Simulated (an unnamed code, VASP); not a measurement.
# SrAlH3 in two plane-wave programs, part 3 of 3

Aim: how closely do two programs agree when they are given the same cell, functional and k mesh? The cell is taken from a series of runs on this material, whose earlier steps may have relaxed, scaled, displaced or heated it; both programs get it as it stands.

VASP 6.6.1 and the unnamed code.

So far: Starting point; the unnamed code: zone-centre phonons, PBEsol; VASP: zone-centre phonons, PBEsol.

### Step 3. VASP: zone-centre phonons, PBEsol (continued)

Level of this step: PBEsol; plane waves and PAW (Sr_sv, Al, H) (VASP).

Numbers of over 12 decimals in the logs are rounded to 6 here.

OUTCAR, selected parts (step 3):

```text
ion  position               nearest neighbor table
   1  0.500  0.500  0.500-   3 2.25   4 2.25   5 2.25   4 2.25   5 2.25   3 2.25   2 3.89   2 3.89
                             2 3.89   2 3.89   2 3.89   2 3.89   2 3.89   2 3.89
   2  0.000  0.000  0.000-   1 3.89   1 3.89   1 3.89   1 3.89   1 3.89   1 3.89   1 3.89   1 3.89

  LATTYP: Found a simple cubic cell.
 ALAT       =     4.4956135358

 Subroutine GETGRP returns: Found 48 space group operations
 (whereof 48 operations were pure point group operations)

The static configuration has the point symmetry O_h .

 Found     35 irreducible k-points:

   k-points           NKPTS =     35   k-points in BZ     NKDIM =     35   number of bands    NBANDS=     14

   dimension x,y,z NGX =    36 NGY =   36 NGZ =   36
   dimension x,y,z NGXF=    72 NGYF=   72 NGZF=   72

   ENCUT  =  500.0 eV  36.75 Ry    6.06 a.u.   8.20  8.20  8.20*2*pi/ulx,y,z

   NELECT =      16.0000    total number of electrons

 k-points in reciprocal lattice and weights: Automatic mesh
   0.00000000  0.00000000  0.00000000       0.002
   0.12500000  0.00000000  0.00000000       0.012
   0.25000000  0.00000000  0.00000000       0.012
   0.37500000  0.00000000  0.00000000       0.012
   0.50000000  0.00000000  0.00000000       0.006
   0.12500000  0.12500000  0.00000000       0.023
   0.25000000  0.12500000  0.00000000       0.047
   0.37500000  0.12500000  0.00000000       0.047
   0.50000000  0.12500000  0.00000000       0.023
[...]
0.50000000  0.50000000  0.37500000       0.012
   0.50000000  0.50000000  0.50000000       0.002

 average (electrostatic) potential at core
       1 -38.5057       2 -80.4545       3 -33.5132       4 -33.5132       5 -33.5132

  Total        0.0080601      0.0080601      0.0080601      0.0000000      0.0000000     -0.0000000
  in kB        0.1421293      0.1421293      0.1421293      0.0000000      0.0000000     -0.0000000
  external PRESSURE =       0.1421293 kB  Pullay stress =       0.0000000 kB

  energy-cutoff  :      500.00
  volume of cell :       90.86
      direct lattice vectors                 reciprocal lattice vectors
[...]
POSITION                                       TOTAL-FORCE (eV/Angst)
 -----------------------------------------------------------------------------------
      2.24781      2.24781      2.24781         0.000000      0.000000      0.000000
      0.00000      0.00000      0.00000         0.000000      0.000000      0.000000
      0.00000      2.24781      2.24781         0.000000      0.000000      0.000000
      2.24781      2.24781      0.00000         0.000000      0.000000      0.000000
      2.24781      0.00000      2.24781         0.000000      0.000000      0.000000
 -----------------------------------------------------------------------------------
    total drift:                                0.000000      0.000000      0.000000

 Eigenvectors and eigenvalues of the dynamical matrix
 ----------------------------------------------------

   1 f  =   41.925002 THz   263.422559 2PiTHz 1398.467547 cm-1   173.387800 meV
             X         Y         Z           dx          dy          dz
      2.247807  2.247807  2.247807    -0.000177    0.070748    0.070748
      0.000000  0.000000  0.000000    -0.000013    0.005154    0.005154
      0.000000  2.247807  2.247807     0.001757    0.007193    0.007193
      2.247807  2.247807  0.000000    -0.000018    0.007193   -0.703466
      2.247807  0.000000  2.247807    -0.000018   -0.703464    0.007193

   2 f  =   41.925002 THz   263.422559 2PiTHz 1398.467547 cm-1   173.387800 meV
             X         Y         Z           dx          dy          dz
      2.247807  2.247807  2.247807    -0.000177    0.070748   -0.070748
      0.000000  0.000000  0.000000    -0.000013    0.005154   -0.005154
      0.000000  2.247807  2.247807     0.001757    0.007193   -0.007193
      2.247807  2.247807  0.000000    -0.000018    0.007193    0.703466
      2.247807  0.000000  2.247807    -0.000018   -0.703464   -0.007193

   3 f  =   41.925002 THz   263.422559 2PiTHz 1398.467547 cm-1   173.387800 meV
             X         Y         Z           dx          dy          dz
      2.247807  2.247807  2.247807     0.100053    0.000250   -0.000000
      0.000000  0.000000  0.000000     0.007289    0.000018   -0.000000
      0.000000  2.247807  2.247807    -0.994848    0.000025   -0.000000
      2.247807  2.247807  0.000000     0.010173    0.000025   -0.000000
      2.247807  0.000000  2.247807     0.010173   -0.002485   -0.000000

   4 f  =    3.024503 THz    19.003515 2PiTHz  100.886570 cm-1    12.508335 meV
             X         Y         Z           dx          dy          dz
      2.247807  2.247807  2.247807     0.002428    0.001356   -0.494168
      0.000000  0.000000  0.000000    -0.004186   -0.002338    0.852103
      0.000000  2.247807  2.247807     0.000202   -0.000325    0.118326
      2.247807  2.247807  0.000000    -0.000581   -0.000325   -0.041036
      2.247807  0.000000  2.247807    -0.000581    0.000113    0.118326

   5 f  =    3.024503 THz    19.003515 2PiTHz  100.886570 cm-1    12.508335 meV
             X         Y         Z           dx          dy          dz
      2.247807  2.247807  2.247807     0.367897   -0.329941    0.000902
      0.000000  0.000000  0.000000    -0.634372    0.568923   -0.001556
      0.000000  2.247807  2.247807     0.030551    0.079003   -0.000216
      2.247807  2.247807  0.000000    -0.088091    0.079003    0.000075
      2.247807  0.000000  2.247807    -0.088091   -0.027399   -0.000216

   6 f  =    3.024503 THz    19.003515 2PiTHz  100.886570 cm-1    12.508335 meV
             X         Y         Z           dx          dy          dz
      2.247807  2.247807  2.247807     0.329933    0.367896    0.002630
      0.000000  0.000000  0.000000    -0.568910   -0.634369   -0.004535
      0.000000  2.247807  2.247807     0.027398   -0.088091   -0.000630
      2.247807  2.247807  0.000000    -0.079001   -0.088091    0.000218
      2.247807  0.000000  2.247807    -0.079001    0.030551   -0.000630

   7 f/i=    0.001144 THz     0.007191 2PiTHz    0.038176 cm-1     0.004733 meV
             X         Y         Z           dx          dy          dz
      2.247807  2.247807  2.247807     0.171734    0.845716   -0.004596
      0.000000  0.000000  0.000000     0.095380    0.469704   -0.002552
      0.000000  2.247807  2.247807     0.018346    0.090419   -0.000491
      2.247807  2.247807  0.000000     0.018361    0.090419   -0.000491
      2.247807  0.000000  2.247807     0.018361    0.090345   -0.000491

   8 f/i=    0.001144 THz     0.007191 2PiTHz    0.038176 cm-1     0.004733 meV
             X         Y         Z           dx          dy          dz
      2.247807  2.247807  2.247807     0.845729   -0.171732    0.000920
      0.000000  0.000000  0.000000     0.469711   -0.095378    0.000511
      0.000000  2.247807  2.247807     0.090346   -0.018360    0.000098
      2.247807  2.247807  0.000000     0.090420   -0.018360    0.000098
      2.247807  0.000000  2.247807     0.090420   -0.018345    0.000098

   9 f/i=    0.001144 THz     0.007191 2PiTHz    0.038176 cm-1     0.004733 meV
             X         Y         Z           dx          dy          dz
      2.247807  2.247807  2.247807     0.000013    0.004687    0.862976
      0.000000  0.000000  0.000000     0.000007    0.002603    0.479290
      0.000000  2.247807  2.247807     0.000001    0.000501    0.092264
      2.247807  2.247807  0.000000     0.000001    0.000501    0.092189
      2.247807  0.000000  2.247807     0.000001    0.000501    0.092264

  10 f/i=   15.280429 THz    96.009764 2PiTHz  509.700233 cm-1    63.194746 meV
             X         Y         Z           dx          dy          dz
      2.247807  2.247807  2.247807     0.000000   -0.000000    0.000000
      0.000000  0.000000  0.000000     0.000000    0.000000    0.000000
      0.000000  2.247807  2.247807    -0.000000    0.022188    0.703688
      2.247807  2.247807  0.000000     0.065813   -0.022188   -0.000000
      2.247807  0.000000  2.247807    -0.065813   -0.000000   -0.703688

  11 f/i=   15.280429 THz    96.009764 2PiTHz  509.700233 cm-1    63.194746 meV
             X         Y         Z           dx          dy          dz
      2.247807  2.247807  2.247807     0.000000   -0.000000   -0.000000
      0.000000  0.000000  0.000000     0.000000    0.000000   -0.000000
      0.000000  2.247807  2.247807    -0.000000    0.254097   -0.069385
      2.247807  2.247807  0.000000     0.656217   -0.254097    0.000000
      2.247807  0.000000  2.247807    -0.656217    0.000000    0.069385

  12 f/i=   15.280429 THz    96.009764 2PiTHz  509.700233 cm-1    63.194746 meV
             X         Y         Z           dx          dy          dz
      2.247807  2.247807  2.247807     0.000000   -0.000000    0.000000
      0.000000  0.000000  0.000000     0.000000    0.000000   -0.000000
      0.000000  2.247807  2.247807     0.000000   -0.659502   -0.003058
      2.247807  2.247807  0.000000     0.255046    0.659502    0.000000
      2.247807  0.000000  2.247807    -0.255046    0.000000    0.003058

  13 f/i=   18.242096 THz   114.618467 2PiTHz  608.490813 cm-1    75.443212 meV
             X         Y         Z           dx          dy          dz
      2.247807  2.247807  2.247807    -0.002598    0.000618    0.031972
      0.000000  0.000000  0.000000    -0.017010    0.004047    0.209315
      0.000000  2.247807  2.247807     0.000758   -0.013311   -0.688530
      2.247807  2.247807  0.000000     0.055953   -0.013311   -0.009332
      2.247807  0.000000  2.247807     0.055953   -0.000180   -0.688530

  14 f/i=   18.242096 THz   114.618467 2PiTHz  608.490813 cm-1    75.443212 meV
             X         Y         Z           dx          dy          dz
      2.247807  2.247807  2.247807     0.031665   -0.004425    0.002659
      0.000000  0.000000  0.000000     0.207308   -0.028969    0.017407
      0.000000  2.247807  2.247807    -0.009243    0.095292   -0.057258
      2.247807  2.247807  0.000000    -0.681926    0.095292   -0.000776
      2.247807  0.000000  2.247807    -0.681926    0.001292   -0.057258

  15 f/i=   18.242096 THz   114.618467 2PiTHz  608.490813 cm-1    75.443212 meV
             X         Y         Z           dx          dy          dz
      2.247807  2.247807  2.247807    -0.004461   -0.031770    0.000252
      0.000000  0.000000  0.000000    -0.029204   -0.207998    0.001648
      0.000000  2.247807  2.247807     0.001302    0.684196   -0.005421
      2.247807  2.247807  0.000000     0.096064    0.684196   -0.000073
      2.247807  0.000000  2.247807     0.096064    0.009273   -0.005421

 ELASTIC MODULI CONTR FROM IONIC RELAXATION (kBar)
 Direction    XX          YY          ZZ          XY          YZ          ZX
 --------------------------------------------------------------------------------
 XX           0.0000      0.0000      0.0000      0.0000      0.0000      0.0000
 YY           0.0000      0.0000      0.0000      0.0000      0.0000      0.0000
 ZZ           0.0000      0.0000      0.0000      0.0000      0.0000      0.0000
 XY           0.0000      0.0000      0.0000      0.0000      0.0000      0.0000
 YZ           0.0000      0.0000      0.0000      0.0000      0.0000      0.0000
 ZX           0.0000      0.0000      0.0000      0.0000      0.0000      0.0000
 --------------------------------------------------------------------------------
```

### Step 4. Comparison

Known differences besides the potentials themselves: the cutoff is 420 eV in the unnamed code and 500 eV in VASP; the unnamed code makes its cores anew for this functional, VASP keeps those of its PBE data sets. Total energies have different zeros and are not compared.

The two programs side by side:

```csv
quantity,unnamed code,VASP,difference
"optical mode 1 to 3 (imaginary, printed as negative) (cm⁻¹)",-604.0,-608.5,+4.5
"optical mode 4 to 6 (imaginary, printed as negative) (cm⁻¹)",-505.0,-509.7,+4.7
optical mode 7 to 9 (cm⁻¹),101.6,100.9,+0.69 %
optical mode 10 to 12 (cm⁻¹),1383.0,1398.5,-1.10 %
```

Modes are paired by rising frequency, not by their patterns, so a pair may set unlike modes beside each other; they are those without the splitting of longitudinal modes.

### Step 5. Outcome

```yaml
r_m_s_difference_of_the_optical_zone_centre_modes_each_program_s_sorted_by_frequency_zone_centre_phonons_pbesol: 8.4 cm⁻¹
difference_in_optical_mode_10_to_12_zone_centre_phonons_pbesol: -1.1 %
```

What this shows: The r.m.s. difference of the optical zone-centre modes, each program's sorted by frequency is 8.4 cm⁻¹ (zone-centre phonons, PBEsol). Among the rows given in per cent, the largest difference of the zone-centre phonons, PBEsol pair is in optical mode 10 to 12, -1.1 %. How closely two codes agree says nothing of how well the functional describes the real material.

Measured cost of the runs behind these results (DFPT phonons, PBEsol, SrAlH3, 5 atoms, k-mesh 8×8×8), on shared hosts:

| program | cutoff | hardware | wall time |
| --- | --- | --- | --- |
| VASP | 500 eV | 2 MPI ranks of Intel Xeon Platinum 8488C (Sapphire Rapids) | not given |
| unnamed code | 420 eV | 4 threads of Arm Neoverse V1 | 16 s |

[Lines on the potential files, build, host, timing and source positions are cut from VASP's logs without a mark.]

[Logs are printed without paths, hosts, clocks, repeated set-up lines and the standing remarks that a program may print on its own settings, such as how far it seeks lower states.]

[Hosts, paths, dates, database ids (printed as entryN), source tags and the programs' standing remarks are cut or masked in the printed files.]

[VASP runs that did not converge can be left out without a line of their own.]
